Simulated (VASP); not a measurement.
# B2O3 (Cmc2_1) in VASP: Born charges and dielectric tensor with PBEsol

Aim: the Born charges and dielectric tensor of B2O3 with PBEsol.

Everything below comes from runs of VASP 6.6.1. Logs are shortened: lines on timing, memory, paths and dates and some standing lists are left out, and cuts for length are marked.

## (1) The crystal as given

It takes space group Cmc2_1 (No. 36, orthorhombic). Conventional cell: a = 7.834 Å, b = 4.625 Å, c = 4.136 Å, α = 90.00°, β = 90.00°, γ = 90.00°. Around B (site symmetry 1) lie 4 O at 1.38 to 1.51 Å. O (site symmetry m) has 2 B at 1.38 Å as nearest neighbours. O (site symmetry 1) is surrounded by 3 B at 1.50 to 1.51 Å.

The cell is a database's computed one.

## (2) Born charges and dielectric tensor, PBEsol

Contents of INCAR:

```
PREC = Accurate
ENCUT = 600
EDIFF = 1E-8
ISMEAR = 0
SIGMA = 0.02
LREAL = F
LASPH = T
NELM = 60
ALGO = Normal
ISIF = 2
LWAVE = F
LCHARG = F
GGA = PS
LEPSILON = T
IBRION = 8
NSW = 1
```

Contents of KPOINTS:

```
regular mesh
0
Gamma
  6 6 6
```

Contents of POSCAR:

```
B2O3
1.0
    3.9170000000     -2.3124800000      0.0000000000
    3.9170000000      2.3124800000      0.0000000000
    0.0000000000      0.0000000000      4.1358600000
B O
4 6
Direct
    0.0060600000      0.3243100000      0.5676400000
    0.9939400000      0.6756900000      0.0676400000
    0.3243100000      0.0060600000      0.0676400000
    0.6756900000      0.9939400000      0.5676400000
    0.7554100000      0.2445900000      0.5002900000
    0.2445900000      0.7554100000      0.0002900000
    0.9204800000      0.6603300000      0.4185200000
    0.0795200000      0.3396700000      0.9185200000
    0.6603300000      0.9204800000      0.9185200000
    0.3396700000      0.0795200000      0.4185200000
```

Potentials or basis: VASP PAW PBE potentials, release 64 (B, O).

The run is started by

```sh
> cat potpaw_PBE.64/B/POTCAR potpaw_PBE.64/O/POTCAR > POTCAR
> mpirun -np 1 vasp_std > vasp.out
```

OUTCAR:

```text
PREC = Accurate
   ENCUT = 600
   EDIFF = 1E-8
   ISMEAR = 0
   LREAL = F
   LASPH = T
   NELM = 60
   ISIF = 2
   GGA = PS
   LEPSILON = T
   IBRION = 8
   NSW = 1

 ion  position               nearest neighbor table
   1  0.006  0.324  0.568-   5 1.38   8 1.50  10 1.51   7 1.51
   2  0.994  0.676  0.068-   6 1.38   7 1.50   9 1.51   8 1.51
   3  0.324  0.006  0.068-   6 1.38  10 1.50   8 1.51   9 1.51
   4  0.676  0.994  0.568-   5 1.38   9 1.50   7 1.51  10 1.51
   5  0.755  0.245  0.500-   1 1.38   4 1.38
   6  0.245  0.755  0.000-   2 1.38   3 1.38
   7  0.920  0.660  0.419-   2 1.50   4 1.51   1 1.51
   8  0.080  0.340  0.919-   1 1.50   3 1.51   2 1.51
   9  0.660  0.920  0.919-   4 1.50   2 1.51   3 1.51
  10  0.340  0.080  0.419-   3 1.50   1 1.51   4 1.51

  LATTYP: Found a base centered orthorhombic cell.
 ALAT       =     4.6249600000
 B/A-ratio  =     1.6938524874
 C/A-ratio  =     0.8942477340

  Lattice vectors:

 A1 = (  -3.9170000000,  -2.3124800000,   0.0000000000)
 A2 = (   3.9170000000,  -2.3124800000,   0.0000000000)
[... 1179 lines left out ...]
  3X    -1.393198    0.824994   -0.719859    9.443525   -2.352861    0.418862  -37.255049   -3.134266   -3.812017    2.346356   -0.841012   -1.159994   -0.450940   -0.157388    0.531234   18.828962    5.174449    3.280611   -1.508173    0.737679    1.494764    2.717488    1.027022    0.050317    2.808327   -0.176777   -1.250004    4.462701   -1.101841    1.166085
  3Y    -0.838566    1.404478   -2.658862    2.339581    6.415000    0.147901   -3.128084  -24.987311   -1.275982   -0.833876   -1.716463    2.503377    1.752414   -0.088571   -0.269787    4.260842    4.300970    1.259750   -0.780574   -1.273686    0.675537    0.586986    5.196912   -0.405342   -2.411988    5.072225   -0.451413   -0.946734    5.676446    0.474822
  3Z    -0.721350    2.654361    6.062513   -0.419018    0.142611   -3.045294   -3.810941   -1.278911  -28.209360    1.160073   -2.505072    5.403115   -0.471062   -0.242152   -1.046557    4.675621    0.999829    4.284595   -0.740405    0.009057    0.817019    0.445957   -1.611866    3.904834   -1.428865    1.398549    4.366016    1.309991    0.433593    7.463119
  4X     9.443525   -2.352861   -0.418862   -1.393198    0.824994    0.719859    2.346356   -0.841012    1.159994  -37.255049   -3.134266    3.812017   18.828962    5.174449   -3.280611   -0.450940   -0.157388   -0.531234    2.717488    1.027022   -0.050317   -1.508173    0.737679   -1.494764    4.462701   -1.101841   -1.166085    2.808327   -0.176777    1.250004
  4Y     2.339581    6.415000   -0.147901   -0.838566    1.404478    2.658862   -0.833876   -1.716463   -2.503377   -3.128084  -24.987311    1.275982    4.260842    4.300970   -1.259750    1.752414   -0.088571    0.269787    0.586986    5.196912    0.405342   -0.780574   -1.273686   -0.675537   -0.946734    5.676446   -0.474822   -2.411988    5.072225    0.451413
  4Z     0.419018   -0.142611   -3.045294    0.721350   -2.654361    6.062513   -1.160073    2.505072    5.403115    3.810941    1.278911  -28.209360   -4.675621   -0.999829    4.284595    0.471062    0.242152   -1.046557   -0.445957    1.611866    3.904834    0.740405   -0.009057    0.817019   -1.309991   -0.433593    7.463119    1.428865   -1.398549    4.366016
  5X    18.834453   -4.258815    4.675304   -0.445431   -1.752654    0.470969   -0.445431    1.752654   -0.470969   18.834453    4.258815   -4.675304  -60.822117    0.000000    0.000000    0.562526    0.000000    0.000000    9.033361    5.726451   -1.104193    2.707413   -1.161556    3.190817    2.707413    1.161556   -3.190817    9.033361   -5.726451    1.104193
  5Y    -5.120692    4.280816   -1.003369    0.212733   -0.106710   -0.237958   -0.212733   -0.106710   -0.237958    5.120692    4.280816   -1.003369    0.000000  -12.892648    2.965609    0.000000    0.881464   -0.101127    4.577517    2.449305    0.139297   -0.444626   -0.617820   -0.330211    0.444626   -0.617820   -0.330211   -4.577517    2.449305    0.139297
  5Z     3.237647   -1.243067    4.238265   -0.576003   -0.253111   -1.002382    0.576003   -0.253111   -1.002382   -3.237647   -1.243067    4.238265    0.000000    2.949593  -10.723225    0.000000    0.086620    0.831110   -0.056692    0.638626   -0.900154    2.503365   -0.660553    2.610329   -2.503365   -0.660553    2.610329    0.056692    0.638626   -0.900154
  6X    -0.445431   -1.752654   -0.470969   18.834453   -4.258815   -4.675304   18.834453    4.258815    4.675304   -0.445431    1.752654    0.470969    0.562526    0.000000    0.000000  -60.822117    0.000000    0.000000    2.707413   -1.161556   -3.190817    9.033361    5.726451    1.104193    9.033361   -5.726451   -1.104193    2.707413    1.161556    3.190817
  6Y     0.212733   -0.106710    0.237958   -5.120692    4.280816    1.003369    5.120692    4.280816    1.003369   -0.212733   -0.106710    0.237958    0.000000    0.881464    0.101127    0.000000  -12.892648   -2.965609   -0.444626   -0.617820    0.330211    4.577517    2.449305   -0.139297   -4.577517    2.449305   -0.139297    0.444626   -0.617820    0.330211
  6Z     0.576003    0.253111   -1.002382   -3.237647    1.243067    4.238265    3.237647    1.243067    4.238265   -0.576003    0.253111   -1.002382    0.000000   -0.086620    0.831110    0.000000   -2.949593  -10.723225   -2.503365    0.660553    2.610329    0.056692   -0.638626   -0.900154   -0.056692   -0.638626   -0.900154    2.503365    0.660553    2.610329
  7X     2.799875    2.410606   -1.433553    4.453200    0.944887   -1.306167   -1.495755   -0.788577   -0.736136    2.727333    0.580121   -0.447006    9.029259    4.583222   -0.044313    2.706080   -0.440629   -2.515357  -20.034940   -8.694590    6.825420    0.190640    1.247851    0.485920   -0.551231    0.060025   -0.950510    0.175538    0.097084    0.121701
  7Y     0.158055    5.083303   -1.390750    1.082638    5.689388    0.429207    0.751989   -1.270440    0.004536    1.042005    5.204423    1.616296    5.721992    2.433208    0.647761   -1.160255   -0.634695    0.655706   -8.692711  -29.838581   -2.870417    1.247479    1.082127    1.146969   -0.060003    1.701678   -0.881112   -0.091189   10.549590    0.641804
  7Z    -1.255371    0.481669    4.395257   -1.170331    0.503424    7.436015    1.490837    0.671981    0.774735   -0.053111    0.399762    3.947356   -1.099298    0.129760   -0.895317   -3.186743    0.320059    2.604403    6.820180   -2.873961  -32.395630   -0.490217   -1.148784    6.358596   -0.942718    0.878667    8.203670   -0.113228    0.637424   -0.429083
  8X     4.453200    0.944887    1.306167    2.799875    2.410606    1.433553    2.727333    0.580121    0.447006   -1.495755   -0.788577    0.736136    2.706080   -0.440629    2.515357    9.029259    4.583222    0.044313    0.190640    1.247851   -0.485920  -20.034940   -8.694590   -6.825420    0.175538    0.097084   -0.121701   -0.551231    0.060025    0.950510
  8Y     1.082638    5.689388   -0.429207    0.158055    5.083303    1.390750    1.042005    5.204423   -1.616296    0.751989   -1.270440   -0.004536   -1.160255   -0.634695   -0.655706    5.721992    2.433208   -0.647761    1.247479    1.082127   -1.146969   -8.692711  -29.838581    2.870417   -0.091189   10.549590   -0.641804   -0.060003    1.701678    0.881112
  8Z     1.170331   -0.503424    7.436015    1.255371   -0.481669    4.395257    0.053111   -0.399762    3.947356   -1.490837   -0.671981    0.774735    3.186743   -0.320059    2.604403    1.099298   -0.129760   -0.895317    0.490217    1.148784    6.358596   -6.820180    2.873961  -32.395630    0.113228   -0.637424   -0.429083    0.942718   -0.878667    8.203670
  9X    -1.495755    0.788577   -0.736136    2.727333   -0.580121   -0.447006    2.799875   -2.410606   -1.433553    4.453200   -0.944887   -1.306167    2.706080    0.440629   -2.515357    9.029259   -4.583222   -0.044313   -0.551231   -0.060025   -0.950510    0.175538   -0.097084    0.121701  -20.034940    8.694590    6.825420    0.190640   -1.247851    0.485920
  9Y    -0.751989   -1.270440   -0.004536   -1.042005    5.204423   -1.616296   -0.158055    5.083303    1.390750   -1.082638    5.689388   -0.429207    1.160255   -0.634695   -0.655706   -5.721992    2.433208   -0.647761    0.060003    1.701678    0.881112    0.091189   10.549590   -0.641804    8.692711  -29.838581    2.870417   -1.247479    1.082127   -1.146969
  9Z     1.490837   -0.671981    0.774735   -0.053111   -0.399762    3.947356   -1.255371   -0.481669    4.395257   -1.170331   -0.503424    7.436015   -3.186743   -0.320059    2.604403   -1.099298   -0.129760   -0.895317   -0.942718   -0.878667    8.203670   -0.113228   -0.637424   -0.429083    6.820180    2.873961  -32.395630   -0.490217    1.148784    6.358596
 10X     2.727333   -0.580121    0.447006   -1.495755    0.788577    0.736136    4.453200   -0.944887    1.306167    2.799875   -2.410606    1.433553    9.029259   -4.583222    0.044313    2.706080    0.440629    2.515357    0.175538   -0.097084   -0.121701   -0.551231   -0.060025    0.950510    0.190640   -1.247851   -0.485920  -20.034940    8.694590   -6.825420
 10Y    -1.042005    5.204423    1.616296   -0.751989   -1.270440    0.004536   -1.082638    5.689388    0.429207   -0.158055    5.083303   -1.390750   -5.721992    2.433208    0.647761    1.160255   -0.634695    0.655706    0.091189   10.549590    0.641804    0.060003    1.701678   -0.881112   -1.247479    1.082127    1.146969    8.692711  -29.838581   -2.870417
 10Z     0.053111    0.399762    3.947356   -1.490837    0.671981    0.774735    1.170331    0.503424    7.436015    1.255371    0.481669    4.395257    1.099298    0.129760   -0.895317    3.186743    0.320059    2.604403    0.113228    0.637424   -0.429083    0.942718    0.878667    8.203670    0.490217   -1.148784    6.358596   -6.820180   -2.873961  -32.395630

 Eigenvectors and eigenvalues of the dynamical matrix
   1 f  =   37.364110 THz   234.765625 2PiTHz 1246.332544 cm-1   154.525472 meV
   2 f  =   37.330263 THz   234.552962 2PiTHz 1245.203551 cm-1   154.385495 meV
   3 f  =   35.277134 THz   221.652769 2PiTHz 1176.718522 cm-1   145.894437 meV
   4 f  =   33.102423 THz   207.988657 2PiTHz 1104.177972 cm-1   136.900559 meV
   5 f  =   31.163222 THz   195.804301 2PiTHz 1039.493207 cm-1   128.880674 meV
   6 f  =   29.577588 THz   185.841466 2PiTHz  986.602134 cm-1   122.323020 meV
[... 19 lines left out ...]
  26 f  =    8.627197 THz    54.206276 2PiTHz  287.772307 cm-1    35.679203 meV
  27 f  =    8.300772 THz    52.155288 2PiTHz  276.883949 cm-1    34.329219 meV
  28 f/i=    0.003701 THz     0.023255 2PiTHz    0.123456 cm-1     0.015307 meV
  29 f/i=    0.004775 THz     0.030002 2PiTHz    0.159278 cm-1     0.019748 meV
  30 f/i=    0.004776 THz     0.030011 2PiTHz    0.159322 cm-1     0.019753 meV

 MACROSCOPIC STATIC DIELECTRIC TENSOR IONIC CONTRIBUTION
 ------------------------------------------------------
           3.155358    -0.000000    -0.000000
          -0.000000     3.191183     0.000000
           0.000000     0.000000     3.187441
 ------------------------------------------------------

 ELASTIC MODULI CONTR FROM IONIC RELAXATION (kBar)
 Direction    XX          YY          ZZ          XY          YZ          ZX
 --------------------------------------------------------------------------------
 XX       -3088.0305  -1021.7211   -446.0219      0.0000      0.0000     -0.0000
 YY       -1021.7211  -1947.6884   -613.8910     -0.0000      0.0000     -0.0000
 ZZ        -446.0219   -613.8910  -1036.5996     -0.0000      0.0000     -0.0000
 XY           0.0000     -0.0000     -0.0000   -622.0457     -0.0000     -0.0000
 YZ           0.0000      0.0000      0.0000     -0.0000   -156.1838      0.0000
 ZX          -0.0000     -0.0000     -0.0000     -0.0000      0.0000   -267.4833
 --------------------------------------------------------------------------------

 PIEZOELECTRIC TENSOR IONIC CONTR  for field in x, y, z        (C/m^2)
          XX          YY          ZZ          XY          YZ          ZX
  --------------------------------------------------------------------------------
  x    -0.00000    -0.00000     0.00000    -0.00000    -0.00000    -0.45961
  y     0.00000     0.00000    -0.00000    -0.00000     0.15234     0.00000
  z    -0.18453     0.00903     0.06439     0.00000    -0.00000     0.00000
```

It took 71 min on 1 thread of Intel Xeon Platinum 8488C (Sapphire Rapids), shared host; peak memory 0.77 GiB.

What came out:

```yaml
Band_gap_on_the_k_mesh: 8.42 eV, indirect (least direct gap 8.70 eV)
Electronic_dielectric_tensor_diagonal: 3.12, 2.96, 3.01
Born_charges_mean_of_the_diagonal: B +2.58; O -1.72 e
Highest_phonon_frequency_at_Γ_LO-TO_splitting_left_out: 1246 cm⁻¹
```

Levels at points of the mesh, in eV from the valence-band top:
```
           k point  band 21  band 22  band 23  band 24  band 25  band 26  band 27  band 28
(0.00, 0.00, 0.00)    -1.43    -0.64    -0.30    -0.28     8.42     9.03     9.54    10.28
(0.50, 0.00, 0.00)    -1.42    -0.79    -0.46    -0.24     9.49     9.57     9.62    10.36
(0.50, 0.50, 0.00)    -0.90    -0.81    -0.79    -0.44     9.01     9.42     9.58    10.19
(0.00, 0.00, 0.50)    -0.82    -0.82    -0.05    -0.05     8.80     8.80    10.43    10.43
(0.50, 0.00, 0.50)    -0.56    -0.56    -0.36    -0.36     9.34     9.34    10.18    10.18
(0.50, 0.50, 0.50)    -1.31    -1.31    -0.54    -0.54     9.24     9.24     9.43     9.43
```

Phonon frequencies in cm⁻¹ (negative: imaginary):
```
              q point                                                                                                             frequencies
(0.000, 0.000, 0.000)  0 0 0 277 288 321 374 436 507 539 569 576 661 688 695 778 812 813 851 854 868 871 905 949 987 1039 1104 1177 1245 1246
```

Electronic dielectric tensor:
```
3.12 0.00 0.00
0.00 2.96 0.00
0.00 0.00 3.01
```

Born effective charge tensors (e):
atom 1, B
```
 2.88 -0.18  0.11
 0.15  2.40 -0.05
-0.06 -0.02  2.47
```
atom 2, B
```
 2.88 -0.18 -0.11
 0.15  2.40  0.05
 0.06  0.02  2.47
```
atom 3, B
```
 2.88  0.18  0.11
-0.15  2.40  0.05
-0.06  0.02  2.47
```
atom 4, B
```
 2.88  0.18 -0.11
-0.15  2.40 -0.05
 0.06 -0.02  2.47
```
atom 5, O
```
-2.97  0.00  0.00
 0.00 -1.10  0.04
 0.00  0.02 -1.09
```
atom 6, O
```
-2.97  0.00  0.00
 0.00 -1.10 -0.04
 0.00 -0.02 -1.09
```
atom 7, O
```
-1.39 -0.51  0.39
-0.52 -1.85 -0.10
 0.25 -0.16 -1.92
```
atom 8, O
```
-1.39 -0.51 -0.39
-0.52 -1.85  0.10
-0.25  0.16 -1.92
```
atom 9, O
```
-1.39  0.51  0.39
 0.52 -1.85  0.10
 0.25  0.16 -1.92
```
atom 10, O
```
-1.39  0.51 -0.39
 0.52 -1.85 -0.10
-0.25 -0.16 -1.92
```
